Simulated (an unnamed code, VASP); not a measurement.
# Cross-check of CePd3 between VASP and the unnamed code, part 2 of 3

One calculation is typed for both programs; each brings its own data sets and cutoff. How far apart do they land? The cell is taken from a series of VASP runs on this material, whose earlier steps may have relaxed, scaled or displaced it; both programs get it as it stands.

VASP 6.6.1 and the unnamed code.

So far: The structure; VASP: relaxation of cell and atoms, PBE.

In doubt: a part-filled 4f shell, where there is one, can sit in one of many states, so energies may not be the lowest and differences between runs may mislead; derivatives with an open 4f shell can jump between states, which bears on forces and vibrations.

## (3) the unnamed code: relaxation of cell and atoms, PBE

Level of this step: the unnamed code beside VASP: Kohn-Sham DFT, plane waves, PBE (unnamed code).

The unnamed code runs on its default PAW (the set named soft_2) files.

The same cell, functional, mesh and smearing now go to the unnamed code, which takes its cutoff from its data sets.

Contents of input.yaml:

```yaml
crystal:
  lattice:
    - [4.1796889315, 0.0, 0.0]
    - [0.0, 4.1796889315, 0.0]
    - [0.0, 0.0, 4.1796889315]
  atoms:
    - { symbol: Ce, position: [0.0, 0.0, 0.0], spin: 1.0 }
    - { symbol: Pd, position: [0.5, 0.5, 0.0] }
    - { symbol: Pd, position: [0.0, 0.5, 0.5] }
    - { symbol: Pd, position: [0.5, 0.0, 0.5] }
hamiltonian:
  xc: pbe
  pseudopotentials: { kind: paw }
magnetization:
  spin_polarized: true
kpoints:
  mp_grid: { grid: [8, 8, 8] }
scf:
  occupations: { method: methfessel_paxton, width: 0.15 }
relax:
  f_tol: 0.01
  max_steps: 60
  cell: { stress_tol: 0.05 }
output:
  forces: true
  stress: true
  write_density: true
  write_potential: true
  elf: true
  volumetric_format: npy
```

On the command line:

```
$ dft run input.yaml --threads 4 --pin off --max-ram 9216MiB --backend cpu --events-out ev --progress --plain --runs-dir out
```

Numbers of over 12 decimals in the logs are rounded to 6 here.

The program printed:

```text
band count auto-derived: 43 (N_el = 66.0; filled up to band 33; 41 by the electrons, moments and atoms)
Engine: dft, aarch64-unknown-linux-gnu
Pseudopotentials: kind: paw
Pseudopotential: Ce, paw, valence charge 12, recommended cutoff 420 eV (normal), Ce.paw
Pseudopotential: Pd, paw, valence charge 18, recommended cutoff 420 eV (normal), Pd.paw
Functional definition: PBE
  parameter kappa = 0.804
  parameter beta = 0.066725
  exchange = pbe_x(kappa = kappa, mu = beta*pi^2/3)
  correlation = pbe_c(beta = beta)
Crystal: 4 atoms, lattice volume = 73.018 Å³
Basis set: ecut = 420 eV, 1365 PW (Γ), exchange–correlation on 60×60×60 points (8 copies of the dense FFT grid, shifted against one another)
Bands: 43, of which v1, the nominal top of the filled ones, is band 33 counted from 1 (32 counted from 0)
Symmetry: 48 space group operations
Space group: Pm-3m (ITA 221), of the structure as read, at distance tolerance 4.2e-5 Å
Magnetic group: BNS 221.92 (UNI 1594), of the structure as read, at distance tolerance 4.2e-5 Å
k-points: 35 of 512
Non-local potential: Ce, projectors of the file, l = 0: 3, l = 1: 2, l = 2: 2, l = 3: 3
Non-local potential: Pd, projectors of the file, l = 0: 2, l = 1: 2, l = 2: 2, l = 3: 1
PAW form: soft (Blöchl's): semilocal exchange-correlation on the pseudo side does not see the compensation charge
PAW one-centre angular grid: Ce, 590 points (default); XC on 64 Gauss nodes
PAW one-centre angular grid: Pd, 590 points (default); XC on 64 Gauss nodes
Initial density: superposition of atomic densities (chi_scale 0.1, normalization cell, long waves kept (reshape's long-wave potential 0.00 eV rms))
Starting moments: Σ|m| = 1 μB on 1 of 4 sites
Initial wavefunctions: pseudopotential atomic-orbital guess
Functional: x = pbe(κ = 0.804, μ = 0.219515), c = pbe(β = 0.066725)
SCF iter   1: F=—  HF=-27510.205054 eV  |F-HF|=—  |Δ(HF+E_count)|=         —  Δρ=1.44e-1 (↑1.44e-1 ↓1.44e-1)  dr2=7.71e1  dr2_m=4.30e-1  M=0.057 μB ∫|m|=0.223 μB  β_m=0.30  ethr=3.10e-3  ⟨swp⟩=5.2  Hψ=9726  notcnv=0
Mixer restart at iter 1: flushing history
preconditioner: auto → Kerker (q_TF=auto, 2.683 Å⁻¹)  [metal: Δε(μ)=0.004 eV  Ē_g=6.634 eV  σ=0.150 eV  W_gap=0.01  n_scr=26 (ndim 8)  ℏωp=27.5 eV  f_vac=0.001  D(μ)=1.94/eV (n_scr^D=18)]
spin=Collinear: Kerker preconditioning applied to the charge; magnetization (m = ρ↑ − ρ↓) channel mixes plain (no charge-response kernel on spin).
SCF iter   2: F=—  HF=-27499.230649 eV  |F-HF|=—  |Δ(HF+E_count)|=    1.10e1  Δρ=5.81e-2 (↑5.79e-2 ↓5.81e-2)  dr2=8.66e0  dr2_m=1.84e-1  M=0.089 μB ∫|m|=0.218 μB  β_m=0.37  ethr=3.10e-3  ⟨swp⟩=3.0  Hψ=6950  notcnv=0  defer=17
SCF iter   3: F=—  HF=-27497.538775 eV  |F-HF|=—  |Δ(HF+E_count)|=    1.69e0  Δρ=2.68e-2 (↑2.22e-2 ↓2.68e-2)  dr2=8.21e-1  dr2_m=3.32e-2  M=0.176 μB ∫|m|=0.263 μB  β_m=0.56  ethr=3.10e-3  ⟨swp⟩=3.0  Hψ=6105  notcnv=0  defer=4
SCF iter   4: F=—  HF=-27497.393254 eV  |F-HF|=—  |Δ(HF+E_count)|=   1.46e-1  Δρ=5.30e-3 (↑5.14e-3 ↓5.30e-3)  dr2=3.66e-2  dr2_m=2.29e-3  M=0.223 μB ∫|m|=0.296 μB  β_m=0.73  ethr=1.24e-3  ⟨swp⟩=3.0  Hψ=5433  notcnv=0  defer=3
SCF iter   5: F=—  HF=-27497.409794 eV  |F-HF|=—  |Δ(HF+E_count)|=   1.65e-2  Δρ=2.87e-3 (↑2.87e-3 ↓1.50e-3)  dr2=2.07e-2  dr2_m=5.52e-4  M=0.234 μB ∫|m|=0.309 μB  β_m=0.86  ethr=5.54e-5  ⟨swp⟩=2.0  Hψ=6014  notcnv=0  defer=2
SCF iter   6: F=—  HF=-27497.419013 eV  |F-HF|=—  |Δ(HF+E_count)|=   9.22e-3  Δρ=1.94e-3 (↑1.94e-3 ↓1.05e-3)  dr2=1.28e-2  dr2_m=5.06e-4  M=0.252 μB ∫|m|=0.331 μB  β_m=0.88  ethr=3.13e-5  ⟨swp⟩=2.0  Hψ=5092  notcnv=0  defer=2
SCF iter   7: F=—  HF=-27497.418378 eV  |F-HF|=—  |Δ(HF+E_count)|=   6.34e-4  Δρ=8.32e-4 (↑8.32e-4 ↓6.03e-4)  dr2=3.47e-3  dr2_m=7.28e-5  M=0.259 μB ∫|m|=0.340 μB  β_m=0.94  ethr=1.94e-5  ⟨swp⟩=2.0  Hψ=4509  notcnv=0  defer=2
SCF iter   8: F=—  HF=-27497.417680 eV  |F-HF|=—  |Δ(HF+E_count)|=   6.98e-4  Δρ=2.54e-4 (↑2.47e-4 ↓2.54e-4)  dr2=2.85e-4  dr2_m=1.24e-5  M=0.263 μB ∫|m|=0.345 μB  β_m=0.97  ethr=5.26e-6  ⟨swp⟩=1.9  Hψ=4285  notcnv=0  defer=2
SCF iter   9: F=—  HF=-27497.417671 eV  |F-HF|=—  |Δ(HF+E_count)|=   9.23e-6  Δρ=5.87e-5 (↑5.87e-5 ↓3.15e-5)  dr2=4.87e-6  dr2_m=2.26e-7  M=0.263 μB ∫|m|=0.345 μB  β_m=0.99  ethr=4.32e-7  ⟨swp⟩=2.0  Hψ=4425  notcnv=0  defer=2
SCF iter  10: F=—  HF=-27497.383229 eV  |F-HF|=—  |Δ(HF+E_count)|=         —  Δρ=1.83e-3 (↑9.85e-4 ↓1.83e-3)  dr2=5.82e-3  dr2_m=2.11e-4  M=0.264 μB ∫|m|=0.363 μB  β_m=0.99  ethr=7.38e-9  ⟨swp⟩=2.2  Hψ=5525  notcnv=0  defer=2
Mixer restart at iter 10: flushing history
iteration 10: the input's own smearing fills from here on; a Gaussian of 0.15 eV has filled iterations ahead of it
SCF iter  11: F=—  HF=-27497.393055 eV  |F-HF|=—  |Δ(HF+E_count)|=   9.83e-3  S|Δr|=    0.00e0  Δρ=7.91e-3 (↑7.91e-3 ↓4.07e-3)  dr2=1.34e-1  dr2_m=2.60e-3  M=0.307 μB ∫|m|=0.415 μB  β_m=0.29  ethr=7.38e-9  ⟨swp⟩=4.7  Hψ=9644  notcnv=0  defer=2  recentre
SCF iter  12: F=—  HF=-27497.383542 eV  |F-HF|=—  |Δ(HF+E_count)|=   9.51e-3  S|Δr|=    0.00e0  Δρ=1.06e-3 (↑9.70e-4 ↓1.06e-3)  dr2=3.17e-3  dr2_m=4.12e-5  M=0.259 μB ∫|m|=0.362 μB  β_m=0.39  ethr=7.38e-9  ⟨swp⟩=4.4  Hψ=9889  notcnv=0  defer=2
[...]
iter 18 did not close the SCF: its close was put off for a magnetic moment that had not settled (scf_convergence_deferred on its scf_iter line)
SCF iter  18: F=-27497.384118 eV  HF=-27497.384118 eV  |F-HF|=4.00e-11  |Δ(HF+E_count)|=   3.40e-9  S|Δr|=    0.00e0  Δρ=1.07e-6 (↑1.07e-6 ↓9.62e-7)  dr2=3.06e-10  dr2_m=6.43e-10  M=0.252 μB ∫|m|=0.353 μB  β_m=0.97  ethr=1.04e-10  ⟨swp⟩=5.8  Hψ=16382  notcnv=0
SCF iter  19: F=-27497.384118 eV  HF=-27497.384118 eV  |F-HF|=6.18e-11  |Δ(HF+E_count)|=  1.71e-10  S|Δr|=    0.00e0  Δρ=1.48e-7 (↑1.48e-7 ↓9.49e-8)  dr2=8.28e-11  dr2_m=1.16e-12  M=0.252 μB ∫|m|=0.353 μB  ethr=1.00e-12  ⟨swp⟩=4.2  Hψ=14017  notcnv=0
SCF 1 converged in 19 iterations: F = -27497.384118 eV  dr2 = 8.28e-11
  greatest PAW one-centre occupation: 0.999 electrons in one spin orbital (limit 2), on the Pd atom at site 1 (counted from 0), in its partial waves of l = 0
relax step   1: F+E_penalty+E_count = -27497.38411843 eV  Δ(F+E_penalty+E_count) = +0.000e0 eV  max|allowed force component| = 4.712e-28 eV/Å  Δτ_max = 0.0000 Å  P = -1.592 GPa  Ω = 73.018 Å³  (19 SCF iters, dr2 threshold 1.00e-7 eV, accepted)
[...]
relax step   2: F+E_penalty+E_count = -27497.37380639 eV  Δ(F+E_penalty+E_count) = +1.031e-2 eV  max|allowed force component| = 2.261e-29 eV/Å  Δτ_max = 0.0000 Å  P = +3.132 GPa  Ω = 70.435 Å³  energy of the carried Pulay correction = +7.070e-4 eV  (8 SCF iters, dr2 threshold 4.00e-7 eV, rejected (line search))
[...]
relax step   3: F+E_penalty+E_count = -27497.38905774 eV  Δ(F+E_penalty+E_count) = -4.939e-3 eV  max|allowed force component| = 1.814e-29 eV/Å  Δτ_max = 0.0000 Å  P = -0.078 GPa  Ω = 72.127 Å³  energy of the carried Pulay correction = +2.411e-4 eV  (11 SCF iters, accepted)
[...]
relax step   4: F+E_penalty+E_count = -27497.38908024 eV  Δ(F+E_penalty+E_count) = -2.250e-5 eV  max|allowed force component| = 1.220e-28 eV/Å  Δτ_max = 0.0000 Å  P = -0.001 GPa  Ω = 72.083 Å³  energy of the carried Pulay correction = +2.530e-4 eV  (6 SCF iters, dr2 threshold 1.51e-8 eV, accepted)
[...]
relax step   5: F+E_penalty+E_count = -27497.38882398 eV  Δ(F+E_penalty+E_count) = +2.563e-4 eV  max|allowed force component| = 4.181e-29 eV/Å  Δτ_max = 0.0000 Å  P = +0.004 GPa  Ω = 72.083 Å³  stress off target by 3.99e-3 GPa  SCF on the basis re-selected at this cell (its energy is not comparable with the rows above)  (7 SCF iters)
basis re-selected at this cell: Δ(F+E_penalty+E_count) = +2.563e-4 eV, ΔP = +0.005 GPa vs the last step (what re-selecting the basis moved, of the pressure what is left beyond the Pulay correction that the steps carried, after the strain that the cell walked since its last selection, with what the two solves' SCF thresholds leave and, on support functions, any second-order correction that the steps lacked; it is no m [...]
SCF converged after 7 iterations
Stability not checked: this state was not tested for a lower state beside it, because cold or Methfessel-Paxton smearing, or corrected tetrahedra, fill the levels in a way that the test cannot read (fill_not_monotonic; see scf.lower_state_search)
Magnetization: 0.2496 μB (33.1248 up, 32.8752 down)
Absolute magnetization: 0.3478 μB (∫|ρ↑−ρ↓|, with the PAW one-centre terms)
Spin contamination: 0.0039 ħ² per cell (⟨S²⟩ above its minimum at these occupations)
Per-site moments (μB) at R_I (Å): [(0.285330, 1.213913), (-0.014940, 1.213913), (-0.014940, 1.213913), (-0.014940, 1.213913)]
Free energy (F): -27497.388824 eV
Harris-Foulkes:  -27497.388824 eV  (|F-HF|=1.09e-11)
Internal energy: -27497.413369 eV  (E = F + TS)
E sigma→0 (E₀):  -27497.394960 eV
Entropy (-TS):   0.024545 eV (6.136 meV/atom)
Fermi energy:    18.512498 eV
Step filling:    the computed levels leave a gap of 0.0112 eV = 0.1 smearing widths at the electron count; against every level under it full and every level over it empty, smearing changes F+E_penalty+E_count by +8.549 meV and its σ→0 estimate by +2.412 meV
--- Per-component energies (eV) ---
  E_band       = -473.233503
  E_kinetic    = 1921.139817
  E_local      = -6477.686654  (includes V_loc(G=0)·N_el)
  E_nonlocal   = 602.278216
  E_hartree    = 2660.907730
  E_xc         = -733.356316
  E_vxc        = -887.923240  (∫ρ·V_xc dr)
  E_paw        = -16727.691183  (= ΣΔE_a)
  E_vpaw       = -952.857899  (= ΣTr[D̂ρ^β])
  E_aug_tail   = 0.000703  (compensation charges beyond the density's cutoff)
  E_ewald      = -8743.005683
  E_smearing   = 0.024545  (= −TS)
  E_closure    = -0.000000  (closes the sum)
  Σ components = -27497.388824   (vs F -27497.388824, Δ=0.00e0)
--- Forces (eV/Å), atoms counted from 1 ---
  atom   1  Ce     0.00000000     0.00000000    -0.00000000
  atom   2  Pd    -0.00000000    -0.00000000     0.00000000
  atom   3  Pd     0.00000000    -0.00000000    -0.00000000
  atom   4  Pd     0.00000000    -0.00000000    -0.00000000
  max |Σ_I F_I| component: 1.36e-28 eV/Å
--- Stress (GPa, compression-positive) ---
        0.003990      -0.000000      -0.000000
       -0.000000       0.003990       0.000000
       -0.000000       0.000000       0.003990
  P = ⅓ Tr σ = 0.0040 GPa (0.040 kbar)
--- Band table (eV; the first three rows and the last of 70) ---
  k-point 0 ↑: bands = [... 29 lower, 17.5532, 17.5532, 17.5532, 18.4427, 18.4427, 18.4427, 18.5257, 18.5257, ... 6 higher]
  k-point 1 ↑: bands = [... 29 lower, 17.2763, 17.2763, 17.5535, 18.4653, 18.4653, 18.4813, 18.4858, 18.5885, ... 6 higher]
  k-point 2 ↑: bands = [... 29 lower, 16.6645, 16.8035, 17.5541, 18.2159, 18.5310, 18.5310, 18.5798, 18.6748, ... 6 higher]
  k-point 34 ↓: bands = [... 29 lower, 17.2368, 17.2368, 17.8351, 18.6592, 18.6592, 18.6592, 18.8298, 18.8298, ... 6 higher]
--- Relaxed structure (4 steps of the walk, 3 accepted, 1 SCFs on fresh bases) ---
  F+E_penalty+E_count = -27497.38882398 eV   max|allowed force component| = 4.181e-29 eV/Å   (the final SCF, on the basis selected at the relaxed cell)
  cell:  # Å, volume = 72.0835 Å³
    - [4.161775, 0, 0]
    - [0, 4.161775, 0.0]
    - [0, 0.0, 4.161775]
  atoms:
    - { symbol: Ce, position: [0, 0, 0] }
    - { symbol: Pd, position: [0.500000, 0.500000, 0] }
    - { symbol: Pd, position: [0, 0.500000, 0.500000] }
    - { symbol: Pd, position: [0.500000, 0, 0.500000] }
```

Elapsed: 18 s, on 4 threads of Arm Neoverse V2, shared host; peak memory 0.52 GiB; 68 s of CPU time.

## (4) Side by side

Known differences besides the potentials themselves: both relaxations stop at a tolerance, which leaves soft axes loose, and VASP keeps its plane-wave basis; the data sets hold 66 valence electrons in the unnamed code (default PAW (the set named soft_2) files) and 42 in VASP; the cutoff is 420 eV in the unnamed code and 450 eV in VASP; VASP leaves aspherical gradient terms in its spheres out (LASPH is not set), the unnamed code keeps them; the unnamed code adds a Pulay correction to the stress that steers its cell, VASP none; site moments are counted in spheres of each program's own size. Total energies have different zeros and are not compared.

The two programs side by side:

| quantity | unnamed code | VASP | difference |
| --- | --- | --- | --- |
| volume (Å³) | 72.08 | 71.97 | +0.15 % |
| edge a after relaxation, in the typed setting (Å) | 4.162 | 4.160 | +0.05 % |
| total moment (μB) | 0.25 | 0.26 | -0.01 |
| moment on Ce1 (μB) | 0.28 | 0.30 | -0.01 |

The walks stopped with 0.00 GPa left in the unnamed code and -0.02 GPa in VASP; each walk ends within a tolerance, so the volume difference is uncertain by about these residues over the bulk modulus, most in soft cells.

[end of part 2 of 3]

[Lines on the potential files, build, host, timing and source positions are cut from VASP's logs without a mark.]

[Logs are printed without paths, hosts, clocks, repeated set-up lines and the standing remarks that a program may print on its own settings, such as how far it seeks lower states.]

[Hosts, paths, dates, database ids (printed as entryN), source tags and the programs' standing remarks are cut or masked in the printed files.]
